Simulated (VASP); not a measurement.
# Interstitial C in a supercell of Zn (Zinc), part 3 of 3

Wanted: what interstitial C costs in Zn (Zinc) and how the lattice relaxes round it. The start is a cell from a database of measured crystal structures.

VASP 6.6.1, plane waves and PAW; the level of theory is named at each step.

So far. Step 5 (Reference C): The run ended after 3 ionic steps, 0.007 eV below its first step, once forces and stress met EDIFFG = -0.02. Step 5 (Reference C): Energy at zero smearing: -19.26447 eV.

The database entry behind the starting cell differs from later determinations by our own check (about 0.3 % long), so it need not match the best structure at ambient conditions.

## Step 6: Relaxing the defect

This step: PBEsol; plane waves and PAW (Zn, C) (VASP 6.6.1).

System of this step: Zn36C (Zinc). The cell holds 37 atoms: 36 Zn and 1 C. Its edges and angles: a = 8.049 Å, b = 8.049 Å, c = 8.931 Å, α = 90.0°, β = 90.0°, γ = 120.0°. It derives from Zn (Zinc). Nearest the centre at fractional (0.000, 0.000, 0.000): C37 at 0.00 Å, Zn19 at 1.91 Å, Zn18 at 1.91 Å, Zn23 at 1.91 Å, Zn2 at 1.91 Å, Zn35 at 1.91 Å, Zn14 at 1.91 Å, Zn33 at 3.29 Å.

The host is treated as a metal, since its gap is under 0.3 eV or closed. The run keeps 12 symmetry operations, which cuts the number of k-points but bars distortions that break them. The atoms relax at the host's fixed cell.

Contents of INCAR:

```
SYSTEM = Zn36C
PREC = Normal
ENCUT = 400
EDIFF = 1E-05
NELM = 120
ISMEAR = 1
SIGMA = 0.2
LREAL = Auto
ALGO = Fast
GGA = PS
LORBIT = 11
LWAVE = .FALSE.
LCHARG = .TRUE.
KPAR = 4
IBRION = 2
NSW = 50
ISIF = 2
EDIFFG = -0.03
POTIM = 0.4
MAXMIX = 40
ISYM = 2
```

Contents of POSCAR:

```
Zn36C
1.0
    8.0491017816      0.0000000000      0.0000000000
   -4.0245508908      6.9707266203      0.0000000000
    0.0000000000      0.0000000000      8.9313288168
Zn C
36 1
Direct
    0.2222222200      0.1111111100      0.3750000000
    0.2222222200      0.1111111100      0.8750000000
    0.2222222200      0.4444444400      0.3750000000
    0.2222222200      0.4444444400      0.8750000000
    0.2222222200      0.7777777800      0.3750000000
    0.2222222200      0.7777777800      0.8750000000
    0.5555555600      0.1111111100      0.3750000000
    0.5555555600      0.1111111100      0.8750000000
    0.5555555600      0.4444444400      0.3750000000
    0.5555555600      0.4444444400      0.8750000000
    0.5555555600      0.7777777800      0.3750000000
    0.5555555600      0.7777777800      0.8750000000
    0.8888888900      0.1111111100      0.3750000000
    0.8888888900      0.1111111100      0.8750000000
    0.8888888900      0.4444444400      0.3750000000
    0.8888888900      0.4444444400      0.8750000000
    0.8888888900      0.7777777800      0.3750000000
    0.8888888900      0.7777777800      0.8750000000
    0.1111111100      0.2222222200      0.1250000000
    0.1111111100      0.2222222200      0.6250000000
    0.1111111100      0.5555555600      0.1250000000
    0.1111111100      0.5555555600      0.6250000000
    0.1111111100      0.8888888900      0.1250000000
    0.1111111100      0.8888888900      0.6250000000
    0.4444444400      0.2222222200      0.1250000000
    0.4444444400      0.2222222200      0.6250000000
    0.4444444400      0.5555555600      0.1250000000
    0.4444444400      0.5555555600      0.6250000000
    0.4444444400      0.8888888900      0.1250000000
    0.4444444400      0.8888888900      0.6250000000
    0.7777777800      0.2222222200      0.1250000000
    0.7777777800      0.2222222200      0.6250000000
    0.7777777800      0.5555555600      0.1250000000
    0.7777777800      0.5555555600      0.6250000000
    0.7777777800      0.8888888900      0.1250000000
    0.7777777800      0.8888888900      0.6250000000
    0.0000000000      0.0000000000      0.0000000000
```

Contents of KPOINTS:

```
Automatic mesh
0
Gamma
5 5 4
0 0 0
```

Potentials, in the order of the species: Zn and C (PBE family, release 64).

On the command line:

```sh
> mpirun -np 4 vasp_std
```

Log:

```text
[banner, memory and clock lines left out]
running    4 mpi-ranks, on    1 nodes
 distrk:  each k-point on    1 cores,    4 groups
 distr:  one band on    1 cores,    1 groups

 POSCAR found type information on POSCAR ZnC
 POSCAR found :  2 types and      37 ions
 [... a notice as in an earlier step ...]

 LDA part: xc-table for (Slater+PW92), standard interpolation
 POSCAR, INCAR and KPOINTS ok, starting setup
 FFT: planning ... GRIDC
 FFT: planning ... GRID_SOFT
 FFT: planning ... GRID
 WAVECAR not read
 entering main loop
       N       E                     dE             d eps       ncg     rms          rms(c)
DAV:   1     0.385366956325E+04    0.38537E+04   -0.15878E+05  8874   0.231E+03
DAV:   2     0.488785107818E+03   -0.33649E+04   -0.32713E+04  8874   0.563E+02
DAV:   3    -0.366779375832E+02   -0.52546E+03   -0.50267E+03  8930   0.193E+02
DAV:   4    -0.710122889921E+02   -0.34334E+02   -0.33545E+02  9476   0.558E+01
DAV:   5    -0.717073824413E+02   -0.69509E+00   -0.69021E+00  9420   0.621E+00    0.273E+01
RMM:   6    -0.628117444692E+02    0.88956E+01   -0.40970E+01  8886   0.212E+01    0.180E+01
RMM:   7    -0.621429280461E+02    0.66882E+00   -0.20960E+00  8876   0.569E+00    0.102E+01
RMM:   8    -0.619306964888E+02    0.21223E+00   -0.43777E-01  8936   0.203E+00    0.161E+00
RMM:   9    -0.619003810450E+02    0.30315E-01   -0.11370E-01  8887   0.116E+00    0.306E-01
RMM:  10    -0.618995193666E+02    0.86168E-03   -0.85381E-03  8894   0.323E-01    0.141E-01
RMM:  11    -0.618995464295E+02   -0.27063E-04   -0.16081E-03  8934   0.111E-01    0.510E-02
RMM:  12    -0.618995645272E+02   -0.18098E-04   -0.27536E-04  8901   0.513E-02    0.256E-02
RMM:  13    -0.618995647837E+02   -0.25651E-06   -0.62481E-05  7463   0.246E-02
   1 F= -.61899565E+02 E0= -.61904718E+02  d E =-.618996E+02
 curvature:   0.00 expect dE= 0.000E+00 dE for cont linesearch  0.000E+00
 trial: gam= 0.00000 g(F)=  0.126E+01 g(S)=  0.000E+00 ort = 0.000E+00 (trialstep = 0.100E+01)
 search vector abs. value=  0.126E+01
 bond charge predicted
       N       E                     dE             d eps       ncg     rms          rms(c)
DAV:   1    -0.625191296472E+02   -0.61957E+00   -0.25554E+02  9428   0.361E+01    0.311E+00
RMM:   2    -0.627285706896E+02   -0.20944E+00   -0.20780E+00  8927   0.455E+00    0.182E+00
RMM:   3    -0.627193440877E+02    0.92266E-02   -0.22241E-01  8874   0.123E+00    0.953E-01
RMM:   4    -0.627135619831E+02    0.57821E-02   -0.48606E-02  8883   0.773E-01    0.362E-01
RMM:   5    -0.627138165746E+02   -0.25459E-03   -0.59192E-03  8887   0.193E-01    0.124E-01
RMM:   6    -0.627137980056E+02    0.18569E-04   -0.10180E-03  8934   0.100E-01    0.646E-02
RMM:   7    -0.627137855961E+02    0.12410E-04   -0.27049E-04  8885   0.489E-02    0.233E-02
RMM:   8    -0.627137844990E+02    0.10971E-05   -0.50467E-05  6586   0.198E-02
   2 F= -.62713784E+02 E0= -.62717843E+02  d E =-.814220E+00
[... from here on, the cycles between the ionic steps are left out ...]
   3 F= -.62837041E+02 E0= -.62840446E+02  d E =-.937477E+00
   4 F= -.62837941E+02 E0= -.62841399E+02  d E =-.938376E+00
   5 F= -.62866518E+02 E0= -.62869860E+02  d E =-.285771E-01
   6 F= -.62903620E+02 E0= -.62906455E+02  d E =-.656797E-01
   7 F= -.62910358E+02 E0= -.62913144E+02  d E =-.673793E-02
   8 F= -.62915913E+02 E0= -.62918568E+02  d E =-.122926E-01
   9 F= -.62916205E+02 E0= -.62918828E+02  d E =-.125844E-01
  10 F= -.62918439E+02 E0= -.62921019E+02  d E =-.223378E-02
 trial-energy change:   -0.002234  1 .order   -0.002101   -0.002793   -0.001408
 step:   3.8962(harm=  5.1075)  dis= 0.00782  next Energy=   -62.918839 (dE=-0.263E-02)
 bond charge predicted
       N       E                     dE             d eps       ncg     rms          rms(c)
DAV:   1    -0.629189832626E+02   -0.53500E-03   -0.53642E-01  9247   0.164E+00    0.331E-02
RMM:   2    -0.629190962862E+02   -0.11302E-03   -0.12310E-03  8875   0.134E-01    0.138E-02
RMM:   3    -0.629191042663E+02   -0.79801E-05   -0.10537E-04  8789   0.265E-02    0.110E-02
RMM:   4    -0.629191044420E+02   -0.17571E-06   -0.90978E-06  4951   0.938E-03
  11 F= -.62919104E+02 E0= -.62921656E+02  d E =-.289958E-02
 curvature:  -2.72 expect dE=-0.114E-02 dE for cont linesearch -0.227E-03
 trial: gam= 0.07302 g(F)=  0.420E-03 g(S)=  0.000E+00 ort = 0.355E-03 (trialstep = 0.280E+01)
 search vector abs. value=  0.480E-03
 reached required accuracy - stopping structural energy minimisation
```

Wall time 15 min (4 MPI ranks of Intel Xeon 6975P-C (Granite Rapids), shared host); peak memory 3.9 GiB; 61 min of CPU time.

Parts of OUTCAR (step 6):

```text
   k-points           NKPTS =     17   k-points in BZ     NKDIM =     17   number of bands    NBANDS=    261

   NELECT =     436.0000    total number of electrons

 E-fermi :   3.8499

 k-point     1 :       0.0000    0.0000    0.0000
  band No.  band energies     occupation
    ...
    209       2.9559      2.00000
    210       3.0869      2.00000
    211       3.3939      2.00584
    212       3.3939      2.00585
    213       3.6336      2.06327
    214       4.0361     -0.03286
    215       4.0361     -0.03286
    216       4.1795     -0.04175
    217       4.1795     -0.04174
    218       4.1819     -0.04064
    ...

  Total        8.6814022      8.6814022      7.2897515     -0.0000000     -0.0000000      0.0000000
  in kB       27.7561298     27.7561298     23.3067520     -0.0000000     -0.0000000      0.0000000
  external PRESSURE =      26.2730039 kB  Pullay stress =       0.0000000 kB

 POSITION                                       TOTAL-FORCE (eV/Angst)
 -----------------------------------------------------------------------------------
      1.34395      0.77593      3.37222         0.001553      0.000897     -0.000871
      1.41840      0.81891      7.69338         0.011262      0.006502     -0.006771
      0.00000      3.11095      3.38693         0.000000      0.002652     -0.019897
      0.00000      3.13194      7.74502         0.000000      0.010051     -0.010680
     -1.33039      5.41525      3.38693         0.002297     -0.001326     -0.019897
     -1.31221      5.40475      7.74502         0.008704     -0.005025     -0.010680
      4.02455      0.76092      3.36482         0.000000      0.009956     -0.004117
      4.02455      0.77539      7.84591         0.000000      0.003172      0.029152
      2.67125      3.10490      3.36482         0.008622     -0.004978     -0.004117
      2.68378      3.09767      7.84591         0.002747     -0.001586      0.029152
      1.33039      5.41525      3.38693        -0.002297     -0.001326     -0.019897
      1.31221      5.40475      7.74502        -0.008704     -0.005025     -0.010680
      6.70515      0.77593      3.37222        -0.001553      0.000897     -0.000871
      6.63070      0.81891      7.69338        -0.011262      0.006502     -0.006771
      5.37785      3.10490      3.36482        -0.008622     -0.004978     -0.004117
      5.36532      3.09767      7.84591        -0.002747     -0.001586      0.029152
      4.02455      5.41887      3.37222         0.000000     -0.001793     -0.000871
      4.02455      5.33290      7.69338         0.000000     -0.013004     -0.006771
      0.00000      1.63783      1.23795        -0.000000      0.013004      0.006771
      0.00000      1.55186      5.55911         0.000000      0.001793      0.000871
     -1.34077      3.87306      1.08542         0.002747      0.001586     -0.029152
     -1.35330      3.86582      5.56651         0.008622      0.004978      0.004117
     -2.60615      6.15181      1.23795         0.011262     -0.006502      0.006771
     -2.68060      6.19480      5.55911         0.001553     -0.000897      0.000871
[...]
-----------------------------------------------------------------------------------
    total drift:                               -0.000000     -0.000000      0.000000

  FREE ENERGIE OF THE ION-ELECTRON SYSTEM (eV)
  ---------------------------------------------------
  free  energy   TOTEN  =       -62.9191044420 eV

  energy  without entropy=      -62.9267587274  energy(sigma->0) =      -62.92165587

[... 5 parts as in an earlier step ...]

[... 12 further parts left out ...]
```

The run keeps the 12 symmetry operations of its start, so it cannot find a distortion of lower symmetry.

The steps of the relaxation:

| step | energy less that of the first step (eV) | largest force (eV/Å) |
| --- | --- | --- |
| 1 | 0.0000 | 2.2839 |
| 2 | -0.8142 | 0.7157 |
| 3 | -0.9375 | 0.2268 |
| 4 | -0.9384 | 0.2189 |
| 5 | -0.9670 | 0.1553 |
| 6 | -1.0041 | 0.1020 |
| 7 | -1.0108 | 0.0629 |
| 8 | -1.0163 | 0.0447 |
| 9 | -1.0166 | 0.0510 |
| 10 | -1.0189 | 0.0334 |
| 11 | -1.0195 | 0.0293 |

The atoms that moved most (Å):

| atom | dx | dy | dz | length |
| --- | --- | --- | --- | --- |
| Zn19 | 0.000 | 0.089 | 0.122 | 0.151 |
| Zn18 | 0.000 | -0.089 | -0.122 | 0.151 |
| Zn14 | -0.077 | 0.044 | -0.122 | 0.151 |
| Zn23 | 0.077 | -0.044 | 0.122 | 0.151 |
| Zn2 | 0.077 | 0.044 | -0.122 | 0.151 |
| Zn35 | -0.077 | -0.044 | 0.122 | 0.151 |
| Zn4 | 0.000 | 0.034 | -0.070 | 0.078 |
| Zn33 | 0.000 | -0.034 | 0.070 | 0.078 |

Final coordinates:

```
Zn C
1.0
     8.04910    0.00000    0.00000
    -4.02455    6.97073    0.00000
     0.00000    0.00000    8.93133
Zn C
36 1
Direct
  0.22263 0.11131 0.37757
  0.23496 0.11748 0.86139
  0.22314 0.44629 0.37922
  0.22465 0.44930 0.86717
  0.22314 0.77686 0.37922
  0.22465 0.77535 0.86717
  0.55458 0.10916 0.37674
  0.55562 0.11124 0.87847
  0.55458 0.44542 0.37674
  0.55562 0.44438 0.87847
  0.55371 0.77686 0.37922
  0.55070 0.77535 0.86717
  0.88869 0.11131 0.37757
  0.88252 0.11748 0.86139
  0.89084 0.44542 0.37674
  0.88876 0.44438 0.87847
  0.88869 0.77737 0.37757
  0.88252 0.76504 0.86139
  0.11748 0.23496 0.13861
  0.11131 0.22263 0.62243
  0.11124 0.55562 0.12153
  0.10916 0.55458 0.62326
  0.11748 0.88252 0.13861
  0.11131 0.88869 0.62243
  0.44930 0.22465 0.13283
  0.44629 0.22314 0.62078
  0.44438 0.55562 0.12153
  0.44542 0.55458 0.62326
  0.44438 0.88876 0.12153
  0.44542 0.89084 0.62326
  0.77535 0.22465 0.13283
  0.77686 0.22314 0.62078
  0.77535 0.55070 0.13283
  0.77686 0.55371 0.62078
  0.76504 0.88252 0.13861
  0.77737 0.88869 0.62243
  0.00000 0.00000 0.00000
```

This step gave:

| Item | Value |
| --- | --- |
| electronic cycles | 73 |
| electrons | 436 |
| free energy (TOTEN) | -62.9191 eV |
| energy at zero smearing | -62.9217 eV |
| Fermi energy | 3.850 eV |
| metallic | yes |

Valence density in the ac plane at fractional y = 0.000, through the centre, with atoms of C within 0.45 Å of it. It is the smooth field of the valence electrons, not physical close to the nuclei.

Ten even steps from '_' (0.1 e/Å³) to '@' (1.5 e/Å³), each cell a mean:
```
@@##--..____________....______________::++@@
++==::....________..::::..________......--++
::....::::..______..--==::..____..::::::....
____..::::..______..::--..______..::::....__
______......________....__________......____
____________________________________________
______....__________________________..______
____..::....______....::..________..::..____
____..==--..______..--==::..____..::==--..__
____..----..______..::--::______..::--::..__
______....__________......________......____
____________________________________________
______....__________....____________..______
____..::::..______..::::..________..::..____
____..==--..______..--==::..____..::==--..__
____..::::..______..::--::______..::--::..__
______....__________......________......____
____________________________________________
______....________________________....______
____....::..______....::..______....::..____
......::::..______..--==::..____..::--::....
--::::::....______..::--::________..::::::--
%%**--..____________......__________....==##
@@%%--..______________________________::**@@
```
Columns run along a (8.0 Å), rows up along c (8.9 Å). Atoms in or near the plane, at fractional coordinates: C at (0.00, 0.00).

The run ended after 11 ionic steps, 1.020 eV below its first step, once the forces on the free atoms met EDIFFG = -0.03.

C is held at its start by the symmetry kept, and its nearest atoms are 6 Zn at 2.05 Å.

## Step 7: Formation energies

This step: point defect, PBEsol; plane waves and PAW (VASP 6.6.1).

Derived from the runs above.

Numbers from this step:

| Quantity | Value |
| --- | --- |
| formation energy of the neutral defect | 3.345 eV |

Formation energy:

| formation energy (eV) | largest move (Å) |
| --- | --- |
| 3.345 | 0.1505 |

E_f is E(defect cell) less E(perfect cell), corrected for the atoms exchanged with their references.

References, in eV an atom: C -9.632 (crystal Fd-3m) and Zn -1.573 (the host). They were run at the supercell's cutoff and functional, without U, and count both elements from their own phases.

## Step 8: Summary of results

- formation energy at charge 0: 3.345 eV

In words: Interstitial C costs 3.35 eV at the one site run, which need not be the lowest, with every exchanged atom at the energy of its element. C is held at its start by the symmetry kept, and its nearest atoms are 6 Zn at 2.05 Å. With metallic smearing the value can move by tenths of an eV with the k mesh. The supercell of 36 atoms is small, so interactions between images remain.

[Lines on the potential files, build, host, timing and source positions are cut from VASP's logs without a mark.]

[Logs are printed without paths, hosts, clocks, repeated set-up lines and the standing remarks that a program may print on its own settings, such as how far it seeks lower states.]

[Hosts, paths, dates, database ids (printed as entryN), source tags and the programs' standing remarks are cut or masked in the printed files.]

[Runs that stopped without an error message from VASP are left out.]

[In band tables of VASP the shares of atoms and orbitals are scaled to a sum of 1 inside the atoms' spheres.]
